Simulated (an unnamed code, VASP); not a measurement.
# Te2Mo in two plane-wave programs

Aim: how closely do two programs agree when they are given the same cell, functional and k mesh? Of the first pair: The structure shown is the start of the unnamed-code relaxation below; VASP solves that cell, so the two are compared at the walk's first step.

Method: plane waves, with VASP 6.6.1 beside it; revPBE, in the unnamed code.

## Step 1: The starting structure

The cell holds 3 atoms: 2 Te and 1 Mo. Its edges and angles: a = 3.502 Å, b = 3.502 Å, c = 30.855 Å, α = 90.0°, β = 90.0°, γ = 120.0°. Vacuum lies along c. The height across the vacuum is the one that the program set for its solve, not the one typed.

## Step 2: unnamed code: relaxation, revPBE

The unnamed code runs on its default PAW (the set named soft_2) files.

The two programs are compared at the cell with which this relaxation starts, whose forces are those of its first step.

File input.yaml:

```yaml
crystal:
  lattice:
    - [3.5020648309, -2.9e-09, 0.0]
    - [-1.7510324129, 3.0328771107, 0.0]
    - [0.0, 0.0, 19.58657358]
  atoms:
    - { symbol: Te, position: [0.0, 0.0, 0.59005189] }
    - { symbol: Te, position: [0.0, 0.0, 0.40994811] }
    - { symbol: Mo, position: [0.6666666667, 0.3333333333, 0.5] }
  periodic: [true, true, false]
kpoints:
  mp_grid: { grid: [7, 7, 1] }
scf:
  occupations: { method: fermi_dirac, width: 0.05 }
hamiltonian:
  xc: revpbe
output:
  forces: true
  stress: true
relax:
  f_tol: 0.02
  max_steps: 50
  cell: {}
```

Started as:

```console
$ dft run input.yaml --threads 1 --pin off --max-ram 4096MiB --backend cpu --events-out ev --progress --plain --runs-dir out
```

Numbers of over 12 decimals in the logs are rounded to 6 here.

What it wrote:

```text
Warning: crystal.periodic: the lattice vector that does not repeat stood 0.000° off the slab's normal, 19.587 Å along it as the deck builds it. The run solves the slab on a vector along the normal, 30.855 Å long, with every atom where it was (on the deck's vector they left 16.06 Å outside them, and the widest stretch free of ions among them is 1.76 Å). A fractional position that the run reports is one of the run's ce [...]
crystal.periodic: the lattice vector that does not repeat stood 0.000° off the slab's normal, 19.587 Å along it as the deck builds it. The run solves the slab on a vector along the normal, 30.855 Å long, with every atom where it was (on the deck's vector they left 16.06 Å outside them, and the widest stretch free of ions among them is 1.76 Å). A fractional position that the run reports is one of the run's cell, which [...]
Engine: dft, aarch64-unknown-linux-gnu
Pseudopotentials: kind: paw
Pseudopotential: Te, paw, valence charge 16, recommended cutoff 420 eV (normal), Te.paw
Pseudopotential: Mo, paw, valence charge 14, recommended cutoff 420 eV (normal), Mo.paw
Functional definition: revPBE
  parameter kappa = 1.245
  parameter beta = 0.066725
  exchange = pbe_x(kappa = kappa, mu = beta*pi^2/3)
  correlation = pbe_c(beta = beta)
Crystal: 3 atoms, lattice volume = 327.724 Å³
Basis set: ecut = 420 eV, 6385 PW (Γ), exchange–correlation on 48×48×432 points (8 copies of the dense FFT grid, shifted against one another)
Bands: 28, of which v1, the nominal top of the filled ones, is band 23 counted from 1 (22 counted from 0)
Symmetry: 12 space group operations
Space group: P-6m2 (ITA 187), of the structure as read, at distance tolerance 6.9e-5 Å
k-points: 8 of 49 (time reversal used)
Non-local potential: Te, projectors of the file, l = 0: 2, l = 1: 2, l = 2: 2, l = 3: 2
Non-local potential: Mo, projectors of the file, l = 0: 3, l = 1: 2, l = 2: 2, l = 3: 1
PAW form: soft (Blöchl's): semilocal exchange-correlation on the pseudo side does not see the compensation charge
PAW frozen core: Te, regenerated for the run's functional, and the local potential with it (the file was generated under x = pbe(κ = 0.804, μ = 0.219515), c = pbe(β = 0.066725))
PAW frozen core: Mo, regenerated for the run's functional, and the local potential with it (the file was generated under x = pbe(κ = 0.804, μ = 0.219515), c = pbe(β = 0.066725))
PAW one-centre angular grid: Te, 590 points (default); XC on 64 Gauss nodes
PAW one-centre angular grid: Mo, 590 points (default); XC on 64 Gauss nodes
Initial density: superposition of atomic densities (neutral atoms: chi_scale 0, normalization atom), corrected by the library's trained network
Initial wavefunctions: pseudopotential atomic-orbital guess
Functional: x = revpbe(κ = 1.245, μ = 0.219515), c = pbe(β = 0.066725)
[...]
SCF iter   5: F=—  HF=-18934.388487 eV  |F-HF|=—  |Δ(HF+E_count)|=   1.69e-5  Δρ=9.57e-5  dr2=5.21e-5  ethr=8.77e-7  ⟨swp⟩=3.4  Hψ=443  notcnv=0  defer=2
SCF iter   6: F=—  HF=-18934.388493 eV  |F-HF|=—  |Δ(HF+E_count)|=   6.30e-6  Δρ=2.92e-5  dr2=4.91e-6  ethr=1.13e-7  ⟨swp⟩=3.0  Hψ=380  notcnv=0  defer=2
SCF iter   7: F=—  HF=-18934.388488 eV  |F-HF|=—  |Δ(HF+E_count)|=   5.26e-6  Δρ=6.29e-6  dr2=2.17e-7  ethr=1.07e-8  ⟨swp⟩=2.9  Hψ=363  notcnv=0  defer=2
SCF iter   8: F=—  HF=-18934.388575 eV  |F-HF|=—  |Δ(HF+E_count)|=   8.69e-5  Δρ=1.63e-6  dr2=1.28e-8  ethr=4.71e-10  ⟨swp⟩=3.2  Hψ=436  notcnv=0  defer=2
SCF iter   9: F=—  HF=-18934.388575 eV  |F-HF|=—  |Δ(HF+E_count)|=   1.30e-8  Δρ=2.50e-7  dr2=2.36e-10  ethr=2.78e-11  ⟨swp⟩=3.0  Hψ=405  notcnv=0  defer=2
SCF iter  10: F=—  HF=-18934.388575 eV  |F-HF|=—  |Δ(HF+E_count)|=  5.75e-10  Δρ=1.02e-7  dr2=5.16e-11  ethr=1.00e-12  ⟨swp⟩=3.8  Hψ=474  notcnv=0  defer=2
SCF iter  11: F=—  HF=-18934.388575 eV  |F-HF|=—  |Δ(HF+E_count)|=  2.91e-11  Δρ=5.28e-8  dr2=2.77e-11  ethr=1.00e-12  ⟨swp⟩=10.1  Hψ=1326  notcnv=0
SCF iter  12: F=-18934.388575 eV  HF=-18934.388575 eV  |F-HF|=4.37e-11  |Δ(HF+E_count)|=  4.37e-11  Δρ=6.97e-9  dr2=2.43e-13  ethr=1.00e-12  ⟨swp⟩=7.4  Hψ=1027  notcnv=0
SCF 3 converged in 12 iterations: F = -18934.388575 eV  dr2 = 2.43e-13
relax step   3: F+E_penalty+E_count = -18934.38857481 eV  Δ(F+E_penalty+E_count) = -1.074e-1 eV  max|allowed force component| = 1.662e-1 eV/Å  Δτ_max = 0.0559 Å  P = -0.400 N/m  Ω = 343.323 Å³  energy of the carried Pulay correction = -6.996e-4 eV  fix = [c, alpha, beta]  reactions: c +0.000 N/m  (12 SCF iters, accepted)
[...]
relax step   4: F+E_penalty+E_count = -18934.39078949 eV  Δ(F+E_penalty+E_count) = -2.215e-3 eV  max|allowed force component| = 9.528e-3 eV/Å  Δτ_max = 0.0119 Å  P = -0.079 N/m  Ω = 343.114 Å³  energy of the carried Pulay correction = -6.905e-4 eV  fix = [c, alpha, beta]  reactions: c +0.000 N/m  (6 SCF iters, dr2 threshold 3.00e-7 eV, accepted)
[...]
relax step   5: F+E_penalty+E_count = -18934.39084227 eV  Δ(F+E_penalty+E_count) = -5.279e-5 eV  max|allowed force component| = 1.755e-4 eV/Å  Δτ_max = 0.0001 Å  P = +0.001 N/m  Ω = 342.680 Å³  energy of the carried Pulay correction = -6.714e-4 eV  fix = [c, alpha, beta]  reactions: c +0.000 N/m  (5 SCF iters, dr2 threshold 8.51e-9 eV, accepted)
[...]
relax step   6: F+E_penalty+E_count = -18934.39146702 eV  Δ(F+E_penalty+E_count) = -6.247e-4 eV  max|allowed force component| = 5.517e-5 eV/Å  Δτ_max = 0.0000 Å  P = -0.003 N/m  Ω = 342.680 Å³  fix = [c, alpha, beta]  reactions: c +0.000 N/m  stress off target by 2.90e-3 N/m on what of the cell is left free  SCF on the basis re-selected at this cell (its energy is not comparable with the rows above)  (8 SCF iters)
basis re-selected at this cell: Δ(F+E_penalty+E_count) = -6.247e-4 eV, ΔP = -0.004 N/m vs the last step (what re-selecting the basis moved, of the pressure what is left beyond the Pulay correction that the steps carried, after the strain that the cell walked since its last selection, with what the two solves' SCF thresholds leave and, on support functions, any second-order correction that the steps lacked; it is no m [...]
SCF converged after 8 iterations
Free energy (F): -18934.391467 eV
Harris-Foulkes:  -18934.391467 eV  (|F-HF|=1.28e-9)
Internal energy: -18934.391466 eV  (E = F + TS)
E sigma→0 (E₀):  -18934.391467 eV
Entropy (-TS):   -0.000001 eV (-0.000 meV/atom)
Fermi energy:    -4.248807 eV
--- Per-component energies (eV) ---
  E_band       = -1356.401404
  E_kinetic    = 801.379957
  E_local      = -104669.885686  (includes V_loc(G=0)·N_el)
  E_nonlocal   = -478.568350
  E_hartree    = 52165.264804
  E_xc         = -431.924396
  E_vxc        = -436.359066  (∫ρ·V_xc dr)
  E_paw        = -12544.184650  (= ΣΔE_a)
  E_vpaw       = -903.497402  (= ΣTr[D̂ρ^β])
  E_aug_tail   = -0.000346  (compensation charges beyond the density's cutoff)
  E_ewald      = 46223.648431
  E_core_change = -0.121230  (= ΣΔE_core)
  E_smearing   = -0.000001  (= −TS)
  E_closure    = -0.000000  (closes the sum)
  Σ components = -18934.391467   (vs F -18934.391467, Δ=0.00e0)
--- Forces (eV/Å), atoms counted from 1 ---
  atom   1  Te    -0.00000000     0.00000000     0.00005517
  atom   2  Te    -0.00000000     0.00000000    -0.00005517
  atom   3  Mo     0.00000000    -0.00000000    -0.00000000
  max |Σ_I F_I| component: 4.63e-18 eV/Å
--- 2D stress c σ (N/m, compression-positive) ---
       -0.002900      -0.000000       0.000000
        0.000000      -0.002900       0.000000
        0.000000       0.000000       0.000000
  P = ½ c Tr σ = -0.0029 N/m
--- Relaxed structure (5 steps of the walk, 4 accepted, 1 SCFs on fresh bases) ---
  F+E_penalty+E_count = -18934.39146702 eV   max|allowed force component| = 5.517e-5 eV/Å   (the final SCF, on the basis selected at the relaxed cell)
  cell:  # Å, volume = 342.6799 Å³
    - [3.581085, -2.9881803845177122e-9, 0.0]
    - [-1.790542, 3.101311, 0.0]
    - [0.0, 0.0, 30.855232]
  atoms:
    - { symbol: Te, position: [-1.233581138454445e-17, -2.4671622769088904e-17, 0.375986] }
    - { symbol: Te, position: [-1.233581138454445e-17, -2.4671622769088904e-17, 0.258803] }
    - { symbol: Mo, position: [0.666667, 0.333333, 0.317395] }
```

The job ended after 33 s (1 thread of Arm Neoverse V2, shared host; peak memory 0.46 GiB).

## Step 3: VASP: single point, revPBE, start cell, pair 1

The same cell, functional, mesh and smearing now go to VASP, with its own data sets.

Lines of VASP's logs that name or quote its potential files are left out.

File INCAR:

```
SYSTEM = Te2Mo
PREC = Accurate
ENCUT = 400
EDIFF = 1E-06
NELM = 120
ISMEAR = -1
SIGMA = 0.05
LREAL = .FALSE.
ALGO = Normal
GGA = RE
NBANDS = 19
LASPH = .TRUE.
LORBIT = 11
LWAVE = .FALSE.
LCHARG = .FALSE.
ISIF = 2
LDIPOL = .TRUE.
IDIPOL = 3
DIPOL = 0.5 0.5 0.317
LVHAR = .TRUE.
GGA_COMPAT = .FALSE.
EFERMI = MIDGAP
NELMDL = -8
```

File POSCAR:

```
Te2Mo
1.0
    3.5020650000      0.0000000000      0.0000000000
   -1.7510320000      3.0328770000      0.0000000000
    0.0000000000      0.0000000000     30.8552320000
Te Mo
2 1
Direct
    0.9999998096      1.0000000000      0.3745586810
    0.9999998096      1.0000000000      0.2602307123
    0.6666664763      0.3333333333      0.3173946966
```

File KPOINTS:

```
Automatic mesh
0
Gamma
7 7 1
0 0 0
```

The projector-augmented-wave data sets are Te and Mo_sv (PBE family, release 64).

Started as:

```console
$ mpirun -np 1 vasp_std
```

What it wrote:

```text
[banner, memory and clock lines left out]
running    1 mpi-ranks, on    1 nodes
 distrk:  each k-point on    1 cores,    1 groups
 distr:  one band on    1 cores,    1 groups

 POSCAR found type information on POSCAR TeMo
 POSCAR found :  2 types and       3 ions
|                                                                             |
|               ----> ADVICE to this user running VASP <----                  |
|                                                                             |
|     You enforced a specific xc type in the INCAR file but a different       |
|     [... a line on the potential file left out ...]
|     I HOPE YOU KNOW WHAT YOU ARE DOING!                                     |
|                                                                             |

 LDA part: xc-table for (Slater+PW92), standard interpolation
 POSCAR, INCAR and KPOINTS ok, starting setup
 FFT: planning ... GRIDC
 FFT: planning ... GRID_SOFT
 FFT: planning ... GRID
 WAVECAR not read
 entering main loop
       N       E                     dE             d eps       ncg     rms          rms(c)
DAV:   1     0.120861446519E+03    0.12086E+03   -0.10986E+04   432   0.809E+02
DAV:   2    -0.784759831132E+01   -0.12871E+03   -0.12641E+03   438   0.178E+02
DAV:   3    -0.173118418079E+02   -0.94642E+01   -0.94145E+01   437   0.438E+01
DAV:   4    -0.174783016692E+02   -0.16646E+00   -0.16589E+00   455   0.582E+00
DAV:   5    -0.174800776109E+02   -0.17759E-02   -0.17758E-02   395   0.672E-01
DAV:   6    -0.174801242195E+02   -0.46609E-04   -0.46608E-04   444   0.893E-02
DAV:   7    -0.174801247702E+02   -0.55071E-06   -0.55063E-06   403   0.913E-03
DAV:   8    -0.174801247811E+02   -0.10943E-07   -0.10757E-07   324   0.121E-03    0.160E+01
DAV:   9    -0.171142482183E+02    0.36588E+00   -0.32789E+00   321   0.109E+01    0.645E+00
DAV:  10    -0.171215665099E+02   -0.73183E-02   -0.35163E+00   313   0.895E+00    0.446E+00
DAV:  11    -0.169041042294E+02    0.21746E+00   -0.10513E+00   316   0.551E+00    0.142E+00
DAV:  12    -0.169079255350E+02   -0.38213E-02   -0.86615E-02   388   0.163E+00    0.883E-01
DAV:  13    -0.169017205508E+02    0.62050E-02   -0.27379E-02   345   0.993E-01    0.211E-01
DAV:  14    -0.169009544354E+02    0.76612E-03   -0.12628E-03   395   0.204E-01    0.995E-02
[...]
DAV:  18    -0.169006496416E+02   -0.66389E-04   -0.39708E-05   320   0.355E-02    0.742E-03
DAV:  19    -0.169006468731E+02    0.27685E-05   -0.52258E-06   328   0.883E-03    0.437E-03
DAV:  20    -0.169006676907E+02   -0.20818E-04   -0.27985E-06   310   0.823E-03    0.302E-03
DAV:  21    -0.169006920899E+02   -0.24399E-04   -0.55131E-07   292   0.322E-03    0.656E-04
DAV:  22    -0.169007099554E+02   -0.17866E-04   -0.46149E-07   284   0.174E-03    0.117E-03
DAV:  23    -0.169007163085E+02   -0.63531E-05   -0.14383E-07   286   0.156E-03    0.398E-04
DAV:  24    -0.169007197889E+02   -0.34804E-05   -0.61689E-08   239   0.686E-04    0.330E-04
DAV:  25    -0.169007206886E+02   -0.89974E-06   -0.10499E-08   219   0.383E-04
   1 F= -.16900721E+02 E0= -.16900721E+02  d E =-.173350E-06
```

(Continued in part 2 of 2.)

[Lines on the potential files, build, host, timing and source positions are cut from VASP's logs without a mark.]

[Logs are printed without paths, hosts, clocks, repeated set-up lines and the standing remarks that a program may print on its own settings, such as how far it seeks lower states.]

[Hosts, paths, dates, database ids (printed as entryN), source tags and the programs' standing remarks are cut or masked in the printed files.]

[VASP runs that did not converge can be left out without a line of their own.]
